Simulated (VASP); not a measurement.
# VIr3 (Pm-3m) in VASP: a series of runs

VIr3 is run at these levels: r2SCAN; tasks: single point.

Program: VASP 6.6.1. These are calculated values, not measurements. Logs are shortened: lines on timing, memory, paths and dates and some standing lists are left out, and cuts for length are marked.

**1. The cell of the first run**

It takes space group Pm-3m (No. 221, cubic). The conventional cell has a = 3.810 Å, b = 3.810 Å, c = 3.810 Å, α = 90.00°, β = 90.00°, γ = 90.00°. Within 3.6 Å of V (site symmetry m-3m) lie 12 Ir at 2.69 Å. Ir (site symmetry 4/mmm) has 4 V at 2.69 Å and 8 Ir at 2.69 Å within 3.6 Å.

**2. Single point, r2SCAN**

Input file POSCAR:

```
VIr3
1.0
    3.8095122337      0.0000000000      0.0000000000
    0.0000000000      3.8095122337      0.0000000000
    0.0000000000      0.0000000000      3.8095122337
V Ir
1 3
Direct
    0.0000000000      0.0000000000      0.0000000000
    0.0000000000      0.5000000000      0.5000000000
    0.5000000000      0.0000000000      0.5000000000
    0.5000000000      0.5000000000      0.0000000000
```

Input file INCAR.step1:

```
PREC = Accurate
ENCUT = 620
ISMEAR = 0
SIGMA = 0.1
LREAL = F
LASPH = T
NELM = 120
NBANDS = 40
GGA = PE
ALGO = Normal
EDIFF = 1E-5
LWAVE = T
LCHARG = F
GGA_COMPAT = F
```

Input file INCAR.step2:

```
PREC = Accurate
ENCUT = 620
EDIFF = 1E-6
ISMEAR = 0
SIGMA = 0.1
LREAL = F
LASPH = T
NELM = 120
ALGO = Normal
ISIF = 2
LWAVE = F
LCHARG = T
METAGGA = R2SCAN
LMIXTAU = T
LELF = T
LVHAR = T
NBANDS = 40
ISTART = 1
GGA_COMPAT = F
```

Input file KPOINTS:

```
regular mesh
0
Gamma
  12 12 12
```

Potentials or basis: VASP PAW PBE potentials, release 64 (V_sv, Ir_sv_GW).

On the command line:

```bash
> cat potpaw_PBE.64/V_sv/POTCAR potpaw_PBE.64/Ir_sv_GW/POTCAR > POTCAR
> cp INCAR.step1 INCAR
> mpirun -np 1 vasp_std > vasp.out
> cp INCAR.step2 INCAR
> mpirun -np 1 vasp_std > vasp.out
```

OUTCAR:

```text
PREC = Accurate
   ENCUT = 620
   EDIFF = 1E-6
   ISMEAR = 0
   LREAL = F
   LASPH = T
   NELM = 120
   ISIF = 2
   METAGGA = R2SCAN
   ISTART = 1

 ion  position               nearest neighbor table
   1  0.000  0.000  0.000-   2 2.69   3 2.69   4 2.69   2 2.69   3 2.69   2 2.69   4 2.69   2 2.69
                             3 2.69   4 2.69   3 2.69   4 2.69
   2  0.000  0.500  0.500-   1 2.69   3 2.69   4 2.69   1 2.69   4 2.69   1 2.69   3 2.69   1 2.69
                             3 2.69   4 2.69   4 2.69   3 2.69
   3  0.500  0.000  0.500-   1 2.69   2 2.69   4 2.69   1 2.69   4 2.69   2 2.69   4 2.69   4 2.69
                             1 2.69   2 2.69   1 2.69   2 2.69
   4  0.500  0.500  0.000-   1 2.69   2 2.69   3 2.69   2 2.69   3 2.69   1 2.69   3 2.69   3 2.69
                             1 2.69   2 2.69   2 2.69   1 2.69

  LATTYP: Found a simple cubic cell.
 ALAT       =     3.8095122337

  Lattice vectors:

 A1 = (   3.8095122337,   0.0000000000,   0.0000000000)
 A2 = (   0.0000000000,   3.8095122337,   0.0000000000)
 A3 = (   0.0000000000,   0.0000000000,   3.8095122337)

Analysis of symmetry for initial positions (statically):
=====================================================================
 Subroutine PRICEL returns:
 Original cell was already a primitive cell.

 Routine SETGRP: Setting up the symmetry group for a
 simple cubic supercell.

 Subroutine GETGRP returns: Found 48 space group operations
 (whereof 48 operations were pure point group operations)
 out of a pool of 48 trial point group operations.

The static configuration has the point symmetry O_h .

Analysis of symmetry for dynamics (positions and initial velocities):
=====================================================================
 Subroutine PRICEL returns:
 Original cell was already a primitive cell.

 Routine SETGRP: Setting up the symmetry group for a
 simple cubic supercell.

 Subroutine GETGRP returns: Found 48 space group operations
 (whereof 48 operations were pure point group operations)
 out of a pool of 48 trial point group operations.

The dynamic configuration has the point symmetry O_h .

 Subroutine INISYM returns: Found 48 space group operations
 (whereof 48 operations are pure point group operations),
 and found     1 'primitive' translations

----------------------------------------------------------------------------------------

                                     Primitive cell

  volume of cell :      55.2851

  direct lattice vectors                    reciprocal lattice vectors
     3.809512234  0.000000000  0.000000000     0.262500798  0.000000000  0.000000000
     0.000000000  3.809512234  0.000000000     0.000000000  0.262500798  0.000000000
     0.000000000  0.000000000  3.809512234     0.000000000  0.000000000  0.262500798

  length of vectors
     3.809512234  3.809512234  3.809512234     0.262500798  0.262500798  0.262500798

  position of ions in fractional coordinates (direct lattice)
     0.000000000  0.000000000  0.000000000
     0.000000000  0.500000000  0.500000000
     0.500000000  0.000000000  0.500000000
     0.500000000  0.500000000  0.000000000

  ion indices of the primitive-cell ions
   primitive index   ion index
                 1           1
                 2           2
                 3           3
                 4           4

----------------------------------------------------------------------------------------

 KPOINTS: regular mesh

Automatic generation of k-mesh.
 Grid dimensions read from file:
 generate k-points for:   12   12   12

 Generating k-lattice:

  Cartesian coordinates                     Fractional coordinates (reciprocal lattice)
     0.021875066  0.000000000  0.000000000     0.083333333  0.000000000  0.000000000
     0.000000000  0.021875066  0.000000000     0.000000000  0.083333333  0.000000000
     0.000000000  0.000000000  0.021875066     0.000000000  0.000000000  0.083333333

  Length of vectors
     0.021875066  0.021875066  0.021875066

  Shift w.r.t. Gamma in fractional coordinates (k-lattice)
     0.000000000  0.000000000  0.000000000

 Subroutine IBZKPT returns following result:
 ===========================================

 Found     84 irreducible k-points:

 Following reciprocal coordinates:
            Coordinates               Weight
  0.000000  0.000000  0.000000      1.000000
  0.083333  0.000000  0.000000      6.000000
  0.166667  0.000000  0.000000      6.000000
  0.250000  0.000000  0.000000      6.000000
  0.333333  0.000000  0.000000      6.000000
  0.416667  0.000000  0.000000      6.000000
[... 16 lines left out ...]
  0.333333  0.333333  0.000000     12.000000
  0.416667  0.333333  0.000000     24.000000
 [... further k-points ...]
   k-points           NKPTS =     84   k-points in BZ     NKDIM =     84   number of bands    NBANDS=     40
   number of dos      NEDOS =    301   number of ions     NIONS =      4
   total plane-waves  NPLWV =  32768
   dimension x,y,z NGX =    32 NGY =   32 NGZ =   32
   dimension x,y,z NGXF=    64 NGYF=   64 NGZF=   64
   ions per type =               1   3
   NGX,Y,Z   is equivalent  to a cutoff of  13.96, 13.96, 13.96 a.u.
   NGXF,Y,Z  is equivalent  to a cutoff of  27.93, 27.93, 27.93 a.u.
 SYSTEM =  unknown system
   PREC   = accura    normal or accurate (medium, high low for compatibility)
   ISTART =      1    job   : 0-new  1-cont  2-samecut
   ICHARG =      0    charge: 1-file 2-atom 10-const
   ISPIN  =      1    spin polarized calculation?
   LNONCOLLINEAR =      F non collinear calculations
   LSORBIT =      F    spin-orbit coupling
   LASPH  =      T    aspherical Exc in radial PAW
   ENCUT  =  620.0 eV  45.57 Ry    6.75 a.u.   7.73  7.73  7.73*2*pi/ulx,y,z
   NELM   =    120;   NELMIN=  2; NELMDL=  0     # of ELM steps
   EDIFF  = 0.1E-05   stopping-criterion for ELM
   LREAL  =      F    real-space projection
   EDIFFG = 0.1E-04   stopping-criterion for IOM
   NSW    =      0    number of steps for IOM
   IBRION =     -1    ionic relax: 0-MD 1-quasi-New 2-CG
   NFREE  =      0    steps in history (QN), initial steepest desc. (CG)
   ISIF   =      2    stress and relaxation
   ISYM   =      2    0-nonsym 1-usesym 2-fastsym
   POTIM  = 0.5000    time-step for ionic-motion
   TEBEG  =    0.0;   TEEND  =   0.0 temperature during run
   PSTRESS=    0.0 pullay stress
   NELECT =      64.0000    total number of electrons
   NUPDOWN=      -1.0000    fix difference up-down
   EMIN   =  10.00;   EMAX   =-10.00  energy-range for DOS
   EFERMI =   0.00;   METHOD = LEGACY
   ISMEAR =     0;   SIGMA  =   0.10  broadening in eV -4-tet -1-fermi 0-gaus
   EFERMI_NEDOS =   21; number of points for ismear=-14 and -15
   IALGO  =     38    algorithm
   IMIX   =      4    mixing-type and parameters
     AMIX     =   0.40;   BMIX     =  1.00
     AMIX_MAG =   1.60;   BMIX_MAG =  1.00
  volume/ion in A,a.u.               =      13.82        93.27
  Fermi-wavevector in a.u.,A,eV,Ry     =   1.718959  3.248361 40.202755  2.954819
  Thomas-Fermi vector in A             =   2.795675
   LORBIT       =      0    0 simple, 1 ext, 2 COOP (PROOUT), +10 PAW based schemes
   METAGGA = R2SCAN    functional components
   LHFCALC =     F    Hartree Fock is set to
   AEXX    =    0.0000 exact exchange contribution
   IVDW    =     0    specifies the selected vdW correction
   LEPSILON=     F    determine dielectric tensor
   LRPA    =     F    only Hartree local field effects (RPA)
 non-spin polarized calculation
 Gauss-broadening in eV      SIGMA  =   0.10
  energy-cutoff  :      620.00
  volume of cell :       55.29
 maximum number of plane-waves:      1956
 NGX is ok and might be reduce to    32
   NGX = 15   NGY = 15   NGZ = 15

 number of electron      63.9999989 magnetization

 Free energy of the ion-electron system (eV)
  ---------------------------------------------------
  ext. energy  EPLUGINS =         0.00000000
  ---------------------------------------------------
  free energy    TOTEN  =      -174.99508591 eV

  energy without entropy =     -174.98729150  energy(sigma->0) =     -174.99118870

 E-fermi :  12.1256     XC(G=0): -15.5529

 val. band max:       12.1185398438   @ k =   0.3333   0.0000   0.0000
 cond. band min:      12.1470297687   @ k =   0.4167   0.1667   0.0000
 fundamental gap:      0.0284899248
 Fermi energy:        12.1256243472

 k-point     1 :       0.0000    0.0000    0.0000
  band No.  band energies     occupation
      1     -82.6077      2.00000
      2     -82.5237      2.00000
      3     -82.5237      2.00000
      4     -55.5283      2.00000
      5     -39.1143      2.00000
      6     -39.1143      2.00000
[... 32 lines left out ...]
     39      14.4449      0.00000
     40      14.4449      0.00000

 k-point     2 :       0.0833    0.0000    0.0000
  band No.  band energies     occupation
      1     -82.6061      2.00000
      2     -82.5250      2.00000
      3     -82.5237      2.00000
      4     -55.5283      2.00000
      5     -39.1082      2.00000
      6     -39.1082      2.00000
[... 32 lines left out ...]
     39      15.6288      0.00000
     40      15.6288      0.00000

 k-point     3 :       0.1667    0.0000    0.0000
  band No.  band energies     occupation
      1     -82.6023      2.00000
      2     -82.5287      2.00000
      3     -82.5240      2.00000
      4     -55.5284      2.00000
      5     -39.0910      2.00000
      6     -39.0910      2.00000
[... 32 lines left out ...]
     39      16.9180      0.00000
     40      16.9180      0.00000

 k-point     4 :       0.2500    0.0000    0.0000
  band No.  band energies     occupation
      1     -82.5967      2.00000
      2     -82.5346      2.00000
      3     -82.5241      2.00000
      4     -55.5285      2.00000
      5     -39.0650      2.00000
      6     -39.0650      2.00000
[... 32 lines left out ...]
     39      18.2096      0.00000
     40      18.2096      0.00000
[... 772 lines left out ...]
     39      17.5636      0.00000
     40      18.5549      0.00000

 k-point    23 :       0.3333    0.3333    0.0000
  band No.  band energies     occupation
      1     -82.5749      2.00000
      2     -82.5446      2.00000
      3     -82.5351      2.00000
      4     -55.5284      2.00000
      5     -39.0740      2.00000
      6     -38.9430      2.00000
[... 32 lines left out ...]
     39      15.7774      0.00000
     40      18.3814      0.00000

 k-point    24 :       0.4167    0.3333    0.0000
  band No.  band energies     occupation
      1     -82.5688      2.00000
      2     -82.5488      2.00000
      3     -82.5372      2.00000
      4     -55.5284      2.00000
      5     -39.0616      2.00000
      6     -38.9861      2.00000
[... 32 lines left out ...]
     39      16.4040      0.00000
     40      17.8007      0.00000

 [... further k-points ...]
[... 5 lines left out ...]
  --------------------------------------------------------------------------------------
  -------------------------------------------------------------------------------------
  Total       -0.1286512     -0.1286512     -0.1286512     -0.0000000     -0.0000000      0.0000000
  in kB       -3.7283454     -3.7283454     -3.7283454     -0.0000000     -0.0000000      0.0000000
  external PRESSURE =      -3.7283454 kB  Pullay stress =       0.0000000 kB

 VOLUME and BASIS-vectors are now :
 -----------------------------------------------------------------------------
  energy-cutoff  :      620.00
  volume of cell :       55.29
      direct lattice vectors                 reciprocal lattice vectors
     3.809512234  0.000000000  0.000000000     0.262500798  0.000000000  0.000000000
     0.000000000  3.809512234  0.000000000     0.000000000  0.262500798  0.000000000
     0.000000000  0.000000000  3.809512234     0.000000000  0.000000000  0.262500798

 POSITION                                       TOTAL-FORCE (eV/Angst)
 -----------------------------------------------------------------------------------
      0.00000      0.00000      0.00000         0.000000      0.000000      0.000000
      0.00000      1.90476      1.90476         0.000000      0.000000      0.000000
      1.90476      0.00000      1.90476         0.000000      0.000000      0.000000
      1.90476      1.90476      0.00000         0.000000      0.000000      0.000000
 -----------------------------------------------------------------------------------
    total drift:                                0.000000     -0.000000     -0.000000

  FREE ENERGIE OF THE ION-ELECTRON SYSTEM (eV)
  ---------------------------------------------------
  free  energy   TOTEN  =      -174.9950859060 eV

  energy  without entropy=     -174.9872914999  energy(sigma->0) =     -174.99118870
```

Wall time 17 min (1 thread of AMD EPYC 7R43 (Zen 3), shared host); peak memory 0.31 GiB.

Results:

| Property | Result |
| --- | --- |
| Free energy | -174.9951 eV |
| Pressure | -0.4 GPa |
| Band gap on the k mesh | zero (bands 32 and 33 overlap by 3.04 eV) |

Caveat: the PAW data sets were made with another functional, which shifts forces and pressure a little; spin-orbit coupling is left out, which moves the levels of the heavy elements.

**3. Single point, r2SCAN (14.24 Å³/atom)**

This run uses another cell than the first one, of 14.24 Å³/atom.

Input file POSCAR:

```
VIr3
1.0
    3.8472326297      0.0000000000      0.0000000000
    0.0000000000      3.8472326297      0.0000000000
    0.0000000000      0.0000000000      3.8472326297
V Ir
1 3
Direct
    0.0000000000      0.0000000000      0.0000000000
    0.0000000000      0.5000000000      0.5000000000
    0.5000000000      0.0000000000      0.5000000000
    0.5000000000      0.5000000000      0.0000000000
```

Input file INCAR.step1:

```
  ALGO = Normal
  EDIFF = 1E-5
  ENCUT = 620
  GGA = PE
  GGA_COMPAT = False
  ISMEAR = 0
  LASPH = True
  LCHARG = False
  LREAL = False
  LWAVE = True
  NBANDS = 40
  NELM = 120
  PREC = Accurate
  SIGMA = 0.1
```

Input file INCAR.step2:

```
  ALGO = Normal
  EDIFF = 1E-6
  ENCUT = 620
  GGA_COMPAT = False
  ISIF = 2
  ISMEAR = 0
  ISTART = 1
  LASPH = True
  LCHARG = True
  LELF = True
  LMIXTAU = True
  LREAL = False
  LVHAR = True
  LWAVE = False
  METAGGA = R2SCAN
  NBANDS = 40
  NELM = 120
  PREC = Accurate
  SIGMA = 0.1
```

Input file KPOINTS:

```
k-points
0
Gamma
  12 12 12
```

Potentials or basis: VASP PAW PBE potentials, release 64 (V_sv, Ir_sv_GW).

On the command line:

```bash
> cat potpaw_PBE.64/V_sv/POTCAR potpaw_PBE.64/Ir_sv_GW/POTCAR > POTCAR
> cp INCAR.step1 INCAR
> mpirun -np 1 vasp_std > vasp.out
> cp INCAR.step2 INCAR
> mpirun -np 1 vasp_std > vasp.out
```

Run time: 12 min. Hardware: 1 thread of Intel Xeon Platinum 8259CL at 2.50GHz (Skylake/Cascade Lake), shared host; peak memory 0.35 GiB.

Results (log left out):

| Item | Value |
| --- | --- |
| Free energy | -174.9451 eV |
| Pressure | -10.0 GPa |
| Band gap on the k mesh | zero (bands 32 and 33 overlap by 2.90 eV) |

Levels at points of the mesh, in eV from the Fermi level:
```csv
k point,band 28,band 29,band 30,band 31,band 32,band 33,band 34,band 35,band 36,band 37
"(0.00, 0.00, 0.00)",-0.43,1.26,1.79,1.79,1.95,1.95,1.95,2.21,2.21,2.21
"(0.50, 0.00, 0.00)",-2.29,-1.49,-1.49,-1.45,-0.10,-0.10,0.09,0.38,1.13,1.96
"(0.50, 0.50, 0.00)",-2.15,-2.15,-2.13,-2.11,-0.98,-0.95,0.23,0.29,0.29,3.14
"(0.50, 0.50, 0.50)",-2.18,-0.27,-0.27,-0.27,-0.26,1.33,1.33,1.33,1.74,1.74
```

Caveat: the cell stands under tension; the PAW data sets were made with another functional, which shifts forces and pressure a little; spin-orbit coupling is left out, which moves the levels of the heavy elements.

**4. Single point, r2SCAN (14.65 Å³/atom)**

This run uses another cell than the first one, of 14.65 Å³/atom.

Input file POSCAR:

```
VIr3
1.0
    3.8842275207      0.0000000000      0.0000000000
    0.0000000000      3.8842275207      0.0000000000
    0.0000000000      0.0000000000      3.8842275207
V Ir
1 3
Direct
    0.0000000000      0.0000000000      0.0000000000
    0.0000000000      0.5000000000      0.5000000000
    0.5000000000      0.0000000000      0.5000000000
    0.5000000000      0.5000000000      0.0000000000
```

Input file INCAR.step1:

```
SYSTEM = VIr3
PREC = Accurate ; ENCUT = 620
ISMEAR = 0 ; SIGMA = 0.1
LREAL = .FALSE. ; LASPH = .TRUE.
NELM = 120 ; NBANDS = 40
GGA = PE ; ALGO = Normal
EDIFF = 1E-5 ; LWAVE = .TRUE.
LCHARG = .FALSE. ; GGA_COMPAT = .FALSE.
```

Input file INCAR.step2:

```
SYSTEM = VIr3
PREC = Accurate ; ENCUT = 620
EDIFF = 1E-6 ; ISMEAR = 0
SIGMA = 0.1 ; LREAL = .FALSE.
LASPH = .TRUE. ; NELM = 120
ALGO = Normal ; ISIF = 2
LWAVE = .FALSE. ; LCHARG = .FALSE.
METAGGA = R2SCAN ; LMIXTAU = .TRUE.
NBANDS = 40 ; ISTART = 1
GGA_COMPAT = .FALSE.
```

Input file KPOINTS:

```
Automatic mesh
0
G
  12 12 12
  0 0 0
```

On the command line:

```bash
> cat potpaw_PBE.64/V_sv/POTCAR potpaw_PBE.64/Ir_sv_GW/POTCAR > POTCAR
> cp INCAR.step1 INCAR
> mpirun -np 1 vasp_std > vasp.out
> cp INCAR.step2 INCAR
> mpirun -np 1 vasp_std > vasp.out
```

It took 6.8 min on 1 thread of Intel Xeon Platinum 8488C (Sapphire Rapids), shared host; peak memory 0.36 GiB.

The run converged. Its results:

- Free energy: -174.8041 eV
- Pressure: -18.0 GPa
- Band gap on the k mesh: zero (bands 32 and 33 overlap by 2.77 eV)

Levels at points of the mesh, in eV from the Fermi level:
```
           k point  band 28  band 29  band 30  band 31  band 32  band 33  band 34  band 35  band 36  band 37
(0.00, 0.00, 0.00)    -0.42     1.18     1.71     1.71     1.86     1.86     1.86     2.11     2.11     2.11
(0.50, 0.00, 0.00)    -2.19    -1.43    -1.43    -1.39    -0.09    -0.09     0.07     0.38     1.08     1.86
(0.50, 0.50, 0.00)    -2.06    -2.06    -2.04    -2.01    -0.94    -0.92     0.24     0.28     0.28     3.00
(0.50, 0.50, 0.50)    -2.09    -0.24    -0.24    -0.24    -0.21     1.26     1.26     1.26     1.66     1.66
```

Caveat: the cell stands under tension; the PAW data sets were made with another functional, which shifts forces and pressure a little; spin-orbit coupling is left out, which moves the levels of the heavy elements.

**5. The runs side by side**

| cell | gap on the mesh (eV) | pressure (GPa) |
| --- | --- | --- |
| a = 3.810 Å, 4 atoms | none | -0.4 |
| a = 3.847 Å, 4 atoms | none | -10.0 |
| a = 3.884 Å, 4 atoms | none | -18.0 |

Alike in all rows: task single point; level r2SCAN; potentials or basis VASP PAW PBE potentials, release 64 (V_sv, Ir_sv_GW); no spin polarisation; k mesh 12 × 12 × 12; cutoff (eV) 620; smearing gaussian 0.1 eV.

Caveats: the PAW data sets were made with another functional, which shifts forces and pressure a little; spin-orbit coupling is left out, which moves the levels of the heavy elements; the cell stands under tension (at least some runs).

Absolute energies hang on the potentials; compare differences alone.

The gap in the log of VASP goes by the Fermi energy; the results here count the filled bands.